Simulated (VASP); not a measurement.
# TePd3 (I4/mmm) in VASP: a series of runs

TePd3 is run at these levels: r2SCAN; tasks: single point.

Everything below comes from runs of VASP 6.6.1. Logs are shortened: lines on timing, memory, paths and dates and some standing lists are left out, and cuts for length are marked.

## Step 1: The cell of the first run

It takes space group I4/mmm (No. 139, tetragonal). Conventional cell: a = 4.597 Å, b = 4.597 Å, c = 6.535 Å, α = 90.00°, β = 90.00°, γ = 90.00°. Within 3.7 Å of Te (site symmetry 4/mmm) lie 14 Pd at 2.82 to 3.27 Å. Pd (site symmetry -4m2) has 4 Te at 2.82 Å and 10 Pd at 2.82 to 3.27 Å within 3.7 Å. Within 3.7 Å of Pd (site symmetry 4/mmm) lie 8 Pd at 2.82 Å and 6 Te at 3.25 to 3.27 Å.

## Step 2: Single point, r2SCAN

File POSCAR:

```
TePd3
1.0
   -2.2986809100      2.2986809100      3.2676985100
    2.2986809100     -2.2986809100      3.2676985100
    2.2986809100      2.2986809100     -3.2676985100
Te Pd
1 3
Direct
    0.0000000000      0.0000000000      0.0000000000
    0.7499999992      0.2499999992      0.5000000000
    0.2499999992      0.7499999992      0.5000000000
    0.5000000000      0.5000000000      0.0000000000
```

File INCAR.step1:

```
ALGO     = Normal         # electronic algorithm
EDIFF    = 1E-4           # SCF threshold, eV
ENCUT    = 520            # plane-wave cutoff, eV
GGA      = PE             # functional
ISMEAR   = 0              # smearing method
LASPH    = True           # aspherical terms in the spheres
LCHARG   = False          # write CHGCAR
LREAL    = False          # projectors in reciprocal space
LWAVE    = True           # write WAVECAR
NBANDS   = 26             # bands
NELM     = 60             # most SCF steps
PREC     = Accurate       # precision mode
SIGMA    = 0.25           # smearing width, eV
```

File INCAR.step2:

```
ALGO     = Normal         # electronic algorithm
EDIFF    = 1E-6           # SCF threshold, eV
ENCUT    = 520            # plane-wave cutoff, eV
ISIF     = 2              # what is computed and relaxed
ISMEAR   = 0              # smearing method
ISTART   = 1            
LASPH    = True           # aspherical terms in the spheres
LCHARG   = False          # write CHGCAR
LMIXTAU  = True         
LREAL    = False          # projectors in reciprocal space
LWAVE    = False          # write WAVECAR
METAGGA  = R2SCAN         # meta-GGA
NBANDS   = 26             # bands
NELM     = 60             # most SCF steps
PREC     = Accurate       # precision mode
SIGMA    = 0.25           # smearing width, eV
```

File KPOINTS:

```
Automatic mesh
0
Gamma
  6 6 6
  0.5 0.5 0.5
```

Potentials or basis: VASP PAW PBE potentials, release 64 (Te, Pd).

Command:

```console
cat potpaw_PBE.64/Te/POTCAR potpaw_PBE.64/Pd/POTCAR > POTCAR
cp INCAR.step1 INCAR
mpirun -np 1 vasp_std > vasp.out
cp INCAR.step2 INCAR
mpirun -np 1 vasp_std > vasp.out
```

OUTCAR:

```text
EDIFF = 1E-6
   ENCUT = 520
   ISIF = 2
   ISMEAR = 0
   ISTART = 1
   LASPH = True
   LREAL = False
   METAGGA = R2SCAN
   NELM = 60
   PREC = Accurate

 ion  position               nearest neighbor table
   1  0.000  0.000  0.000-   2 2.82   3 2.82   2 2.82   3 2.82   2 2.82   3 2.82   2 2.82   3 2.82
                             4 3.25   4 3.25   4 3.25   4 3.25   4 3.27   4 3.27
   2  0.750  0.250  0.500-   1 2.82   4 2.82   4 2.82   1 2.82   4 2.82   1 2.82   1 2.82   4 2.82
                             3 3.25   3 3.25   3 3.25   3 3.25   3 3.27   3 3.27
   3  0.250  0.750  0.500-   1 2.82   4 2.82   1 2.82   4 2.82   1 2.82   4 2.82   1 2.82   4 2.82
                             2 3.25   2 3.25   2 3.25   2 3.25   2 3.27   2 3.27
   4  0.500  0.500  0.000-   3 2.82   2 2.82   2 2.82   3 2.82   3 2.82   2 2.82   2 2.82   3 2.82
                             1 3.25   1 3.25   1 3.25   1 3.25   1 3.27   1 3.27

  LATTYP: Found a body centered tetragonal cell.
 ALAT       =     4.5973618200
 C/A-ratio  =     1.4215537684

  Lattice vectors:

 A1 = (  -2.2986809100,   2.2986809100,   3.2676985100)
 A2 = (   2.2986809100,  -2.2986809100,   3.2676985100)
 A3 = (   2.2986809100,   2.2986809100,  -3.2676985100)

Analysis of symmetry for initial positions (statically):
=====================================================================
 Subroutine PRICEL returns:
 Original cell was already a primitive cell.

 Routine SETGRP: Setting up the symmetry group for a
 body centered tetragonal supercell.

 Subroutine GETGRP returns: Found 16 space group operations
 (whereof 16 operations were pure point group operations)
 out of a pool of 16 trial point group operations.

The static configuration has the point symmetry D_4h.

Analysis of symmetry for dynamics (positions and initial velocities):
=====================================================================
 Subroutine PRICEL returns:
 Original cell was already a primitive cell.

 Routine SETGRP: Setting up the symmetry group for a
 body centered tetragonal supercell.

 Subroutine GETGRP returns: Found 16 space group operations
 (whereof 16 operations were pure point group operations)
 out of a pool of 16 trial point group operations.

The dynamic configuration has the point symmetry D_4h.

 Subroutine INISYM returns: Found 16 space group operations
 (whereof 16 operations are pure point group operations),
 and found     1 'primitive' translations

----------------------------------------------------------------------------------------

                                     Primitive cell

  volume of cell :      69.0652

  direct lattice vectors                    reciprocal lattice vectors
    -2.298680910  2.298680910  3.267698510     0.000000000  0.217516054  0.153012892
     2.298680910 -2.298680910  3.267698510     0.217516054  0.000000000  0.153012892
     2.298680910  2.298680910 -3.267698510     0.217516054  0.217516054  0.000000000

  length of vectors
     4.609308126  4.609308126  4.609308126     0.265943939  0.265943939  0.307614153

  position of ions in fractional coordinates (direct lattice)
     0.000000000  0.000000000  0.000000000
     0.749999999  0.249999999  0.500000000
     0.249999999  0.749999999  0.500000000
     0.500000000  0.500000000  0.000000000

  ion indices of the primitive-cell ions
   primitive index   ion index
                 1           1
                 2           2
                 3           3
                 4           4

----------------------------------------------------------------------------------------

 KPOINTS: Automatic mesh

Automatic generation of k-mesh.
 Grid dimensions read from file:
 generate k-points for:    6    6    6

 Generating k-lattice:

  Cartesian coordinates                     Fractional coordinates (reciprocal lattice)
     0.000000000  0.036252676  0.025502149     0.166666667  0.000000000  0.000000000
     0.036252676  0.000000000  0.025502149     0.000000000  0.166666667  0.000000000
     0.036252676  0.036252676  0.000000000     0.000000000  0.000000000  0.166666667

  Length of vectors
     0.044323990  0.044323990  0.051269026

  Shift w.r.t. Gamma in fractional coordinates (k-lattice)
     0.500000000  0.500000000  0.500000000

 Subroutine IBZKPT returns following result:
 ===========================================

 Found     28 irreducible k-points:

 Following reciprocal coordinates:
            Coordinates               Weight
  0.083333  0.083333  0.083333      8.000000
  0.250000  0.083333  0.083333     16.000000
  0.416667  0.083333  0.083333      8.000000
 -0.083333  0.083333  0.083333      4.000000
  0.250000  0.250000  0.083333      8.000000
  0.416667  0.250000  0.083333     16.000000
[... 16 lines left out ...]
 -0.250000  0.416667  0.250000      8.000000
 -0.416667 -0.416667  0.250000      8.000000
 [... further k-points ...]
   k-points           NKPTS =     28   k-points in BZ     NKDIM =     28   number of bands    NBANDS=     26
   number of dos      NEDOS =    301   number of ions     NIONS =      4
   total plane-waves  NPLWV =  46656
   dimension x,y,z NGX =    36 NGY =   36 NGZ =   36
   dimension x,y,z NGXF=    72 NGYF=   72 NGZF=   72
   ions per type =               1   3
   NGX,Y,Z   is equivalent  to a cutoff of  12.98, 12.98, 12.98 a.u.
   NGXF,Y,Z  is equivalent  to a cutoff of  25.97, 25.97, 25.97 a.u.
 SYSTEM =  unknown system
   PREC   = accura    normal or accurate (medium, high low for compatibility)
   ISTART =      1    job   : 0-new  1-cont  2-samecut
   ICHARG =      0    charge: 1-file 2-atom 10-const
   ISPIN  =      1    spin polarized calculation?
   LNONCOLLINEAR =      F non collinear calculations
   LSORBIT =      F    spin-orbit coupling
   LASPH  =      T    aspherical Exc in radial PAW
   ENCUT  =  520.0 eV  38.22 Ry    6.18 a.u.   8.57  8.57  8.57*2*pi/ulx,y,z
   NELM   =     60;   NELMIN=  2; NELMDL=  0     # of ELM steps
   EDIFF  = 0.1E-05   stopping-criterion for ELM
   LREAL  =      F    real-space projection
   EDIFFG = 0.1E-04   stopping-criterion for IOM
   NSW    =      0    number of steps for IOM
   IBRION =     -1    ionic relax: 0-MD 1-quasi-New 2-CG
   NFREE  =      0    steps in history (QN), initial steepest desc. (CG)
   ISIF   =      2    stress and relaxation
   ISYM   =      2    0-nonsym 1-usesym 2-fastsym
   POTIM  = 0.5000    time-step for ionic-motion
   TEBEG  =    0.0;   TEEND  =   0.0 temperature during run
   PSTRESS=    0.0 pullay stress
   NELECT =      36.0000    total number of electrons
   NUPDOWN=      -1.0000    fix difference up-down
   EMIN   =  10.00;   EMAX   =-10.00  energy-range for DOS
   EFERMI =   0.00;   METHOD = LEGACY
   ISMEAR =     0;   SIGMA  =   0.25  broadening in eV -4-tet -1-fermi 0-gaus
   EFERMI_NEDOS =   21; number of points for ismear=-14 and -15
   IALGO  =     38    algorithm
   IMIX   =      4    mixing-type and parameters
     AMIX     =   0.40;   BMIX     =  1.00
     AMIX_MAG =   1.60;   BMIX_MAG =  1.00
  volume/ion in A,a.u.               =      17.27       116.52
  Fermi-wavevector in a.u.,A,eV,Ry     =   1.317516  2.489744 23.617650  1.735848
  Thomas-Fermi vector in A             =   2.447551
   LORBIT       =      0    0 simple, 1 ext, 2 COOP (PROOUT), +10 PAW based schemes
   METAGGA = R2SCAN    functional components
   LHFCALC =     F    Hartree Fock is set to
   AEXX    =    0.0000 exact exchange contribution
   IVDW    =     0    specifies the selected vdW correction
   LEPSILON=     F    determine dielectric tensor
   LRPA    =     F    only Hartree local field effects (RPA)
 non-spin polarized calculation
 Gauss-broadening in eV      SIGMA  =   0.25
  energy-cutoff  :      520.00
  volume of cell :       69.07
 maximum number of plane-waves:      1875
 NGX is ok and might be reduce to    36
   NGX = 17   NGY = 17   NGZ = 17

 number of electron      36.0000001 magnetization

 Free energy of the ion-electron system (eV)
  ---------------------------------------------------
  ext. energy  EPLUGINS =         0.00000000
  ---------------------------------------------------
  free energy    TOTEN  =       -95.15285237 eV

  energy without entropy =      -95.09195633  energy(sigma->0) =      -95.12240435

 E-fermi :  10.0106     XC(G=0): -13.0547

 val. band max:        9.9589259507   @ k =  -0.2500   0.4167   0.2500
 cond. band min:      10.0549097975   @ k =  -0.2500  -0.4167   0.0833
 fundamental gap:      0.0959838468
 Fermi energy:        10.0106026931

 k-point     1 :       0.0833    0.0833    0.0833
  band No.  band energies     occupation
      1      -3.2746      2.00000
      2       3.7100      2.00000
      3       4.4007      2.00000
      4       4.5931      2.00000
      5       5.7159      2.00000
      6       5.9476      2.00000
[... 18 lines left out ...]
     25      18.3202      0.00000
     26      18.9536      0.00000

 k-point     2 :       0.2500    0.0833    0.0833
  band No.  band energies     occupation
      1      -2.9724      2.00000
      2       3.4466      2.00000
      3       4.3643      2.00000
      4       4.5652      2.00000
      5       6.0370      2.00000
      6       6.2327      2.00000
[... 18 lines left out ...]
     25      18.7971      0.00000
     26      19.9892      0.00000

 k-point     3 :       0.4167    0.0833    0.0833
  band No.  band energies     occupation
      1      -2.8085      2.00000
      2       3.3624      2.00000
      3       4.3048      2.00000
      4       4.4859      2.00000
      5       6.1157      2.00000
      6       6.2696      2.00000
[... 572 lines left out ...]
 k-point    23 :      -0.2500    0.4167    0.2500
  band No.  band energies     occupation
      1      -2.7590      2.00000
      2       3.6161      2.00000
      3       4.1588      2.00000
      4       4.6576      2.00000
      5       5.9619      2.00000
      6       6.2445      2.00000
[... 18 lines left out ...]
     25      19.2869      0.00000
     26      19.8384      0.00000

 k-point    24 :      -0.4167   -0.4167    0.2500
  band No.  band energies     occupation
      1      -2.7461      2.00000
      2       3.5148      2.00000
      3       4.4443      2.00000
      4       4.9050      2.00000
      5       5.9055      2.00000
      6       6.2636      2.00000
[... 18 lines left out ...]
     25      19.4768      0.00000
     26      21.0136      0.00000

 [... further k-points ...]

------------------------ aborting loop because EDIFF is reached ----------------------------------------

  FORCE on cell =-STRESS in cart. coord.  units (eV):
  Direction    XX          YY          ZZ          XY          YZ          ZX
  --------------------------------------------------------------------------------------
  -------------------------------------------------------------------------------------
  Total       -1.3338199     -1.3338199     -1.4427775      0.0000000      0.0000000      0.0000000
  in kB      -30.9420020    -30.9420020    -33.4696050      0.0000000      0.0000000      0.0000000
  external PRESSURE =     -31.7845363 kB  Pullay stress =       0.0000000 kB

 VOLUME and BASIS-vectors are now :
 -----------------------------------------------------------------------------
  energy-cutoff  :      520.00
  volume of cell :       69.07
      direct lattice vectors                 reciprocal lattice vectors
    -2.298680910  2.298680910  3.267698510     0.000000000  0.217516054  0.153012892
     2.298680910 -2.298680910  3.267698510     0.217516054  0.000000000  0.153012892
     2.298680910  2.298680910 -3.267698510     0.217516054  0.217516054  0.000000000

 POSITION                                       TOTAL-FORCE (eV/Angst)
 -----------------------------------------------------------------------------------
      0.00000      0.00000      0.00000         0.000000      0.000000     -0.000000
      0.00000      2.29868      1.63385        -0.000000      0.000000      0.000000
      2.29868      0.00000      1.63385         0.000000     -0.000000      0.000000
      0.00000      0.00000      3.26770         0.000000      0.000000     -0.000000
 -----------------------------------------------------------------------------------
    total drift:                                0.000000      0.000000      0.000003

  FREE ENERGIE OF THE ION-ELECTRON SYSTEM (eV)
  ---------------------------------------------------
  free  energy   TOTEN  =       -95.1528523651 eV

  energy  without entropy=      -95.0919563308  energy(sigma->0) =      -95.12240435
```

It took 5.3 min on 1 thread of Intel Xeon 8259CL, shared host; peak memory 0.24 GiB.

Results:

```
Free energy            : -95.1529 eV
Pressure               : -3.2 GPa
Band gap on the k mesh : zero (bands 18 and 19 overlap by 2.04 eV)
```

Stress tensor (GPa, compression positive):
```
-3.09  0.00  0.00
 0.00 -3.09  0.00
 0.00  0.00 -3.35
```

Caveat: the cell stands under tension; so wide a smearing shifts energies and pressures; the PAW data sets were made with another functional, which shifts forces and pressure a little; spin-orbit coupling is left out, which moves the levels of the heavy elements.

## Step 3: Single point, r2SCAN

POSCAR is that of step 2.

File INCAR.step1:

```
ALGO = Normal
EDIFF = 1E-4
ENCUT = 520
GGA = PE
ISMEAR = 0
LASPH = True
LCHARG = False
LREAL = False
LWAVE = True
NBANDS = 26
NELM = 60
PREC = Accurate
SIGMA = 0.15
```

File INCAR.step2:

```
ALGO = Normal
EDIFF = 1E-6
ENCUT = 520
ISIF = 2
ISMEAR = 0
ISTART = 1
LASPH = True
LCHARG = False
LMIXTAU = True
LREAL = False
LWAVE = False
METAGGA = R2SCAN
NBANDS = 26
NELM = 60
PREC = Accurate
SIGMA = 0.15
```

KPOINTS is that of step 2.

Potentials or basis: VASP PAW PBE potentials, release 64 (Te, Pd).

Command:

```console
cat potpaw_PBE.64/Te/POTCAR potpaw_PBE.64/Pd/POTCAR > POTCAR
cp INCAR.step1 INCAR
mpirun -np 1 vasp_std > vasp.out
cp INCAR.step2 INCAR
mpirun -np 1 vasp_std > vasp.out
```

Run time: 6.6 min. Hardware: 1 thread of Intel Xeon 8259CL, shared host; peak memory 0.24 GiB.

Results (log left out):

| Quantity | Value |
| --- | --- |
| Free energy | -95.1337 eV |
| Pressure | -3.2 GPa |
| Band gap on the k mesh | zero (bands 18 and 19 overlap by 2.04 eV) |

Stress tensor (GPa, compression positive):
```
-3.14  0.00  0.00
 0.00 -3.14  0.00
 0.00  0.00 -3.40
```

Levels at points of the mesh, in eV from the Fermi level:
```
           k point  band 14  band 15  band 16  band 17  band 18  band 19  band 20  band 21  band 22  band 23
(0.08, 0.08, 0.08)    -1.44    -1.31    -1.18    -0.59     0.97     1.05     1.53     3.98     4.16     5.51
```

Caveat: the cell stands under tension; the PAW data sets were made with another functional, which shifts forces and pressure a little; spin-orbit coupling is left out, which moves the levels of the heavy elements.

(Part 1 of 2 ends here.)

The gap in the log of VASP goes by the Fermi energy; the results here count the filled bands.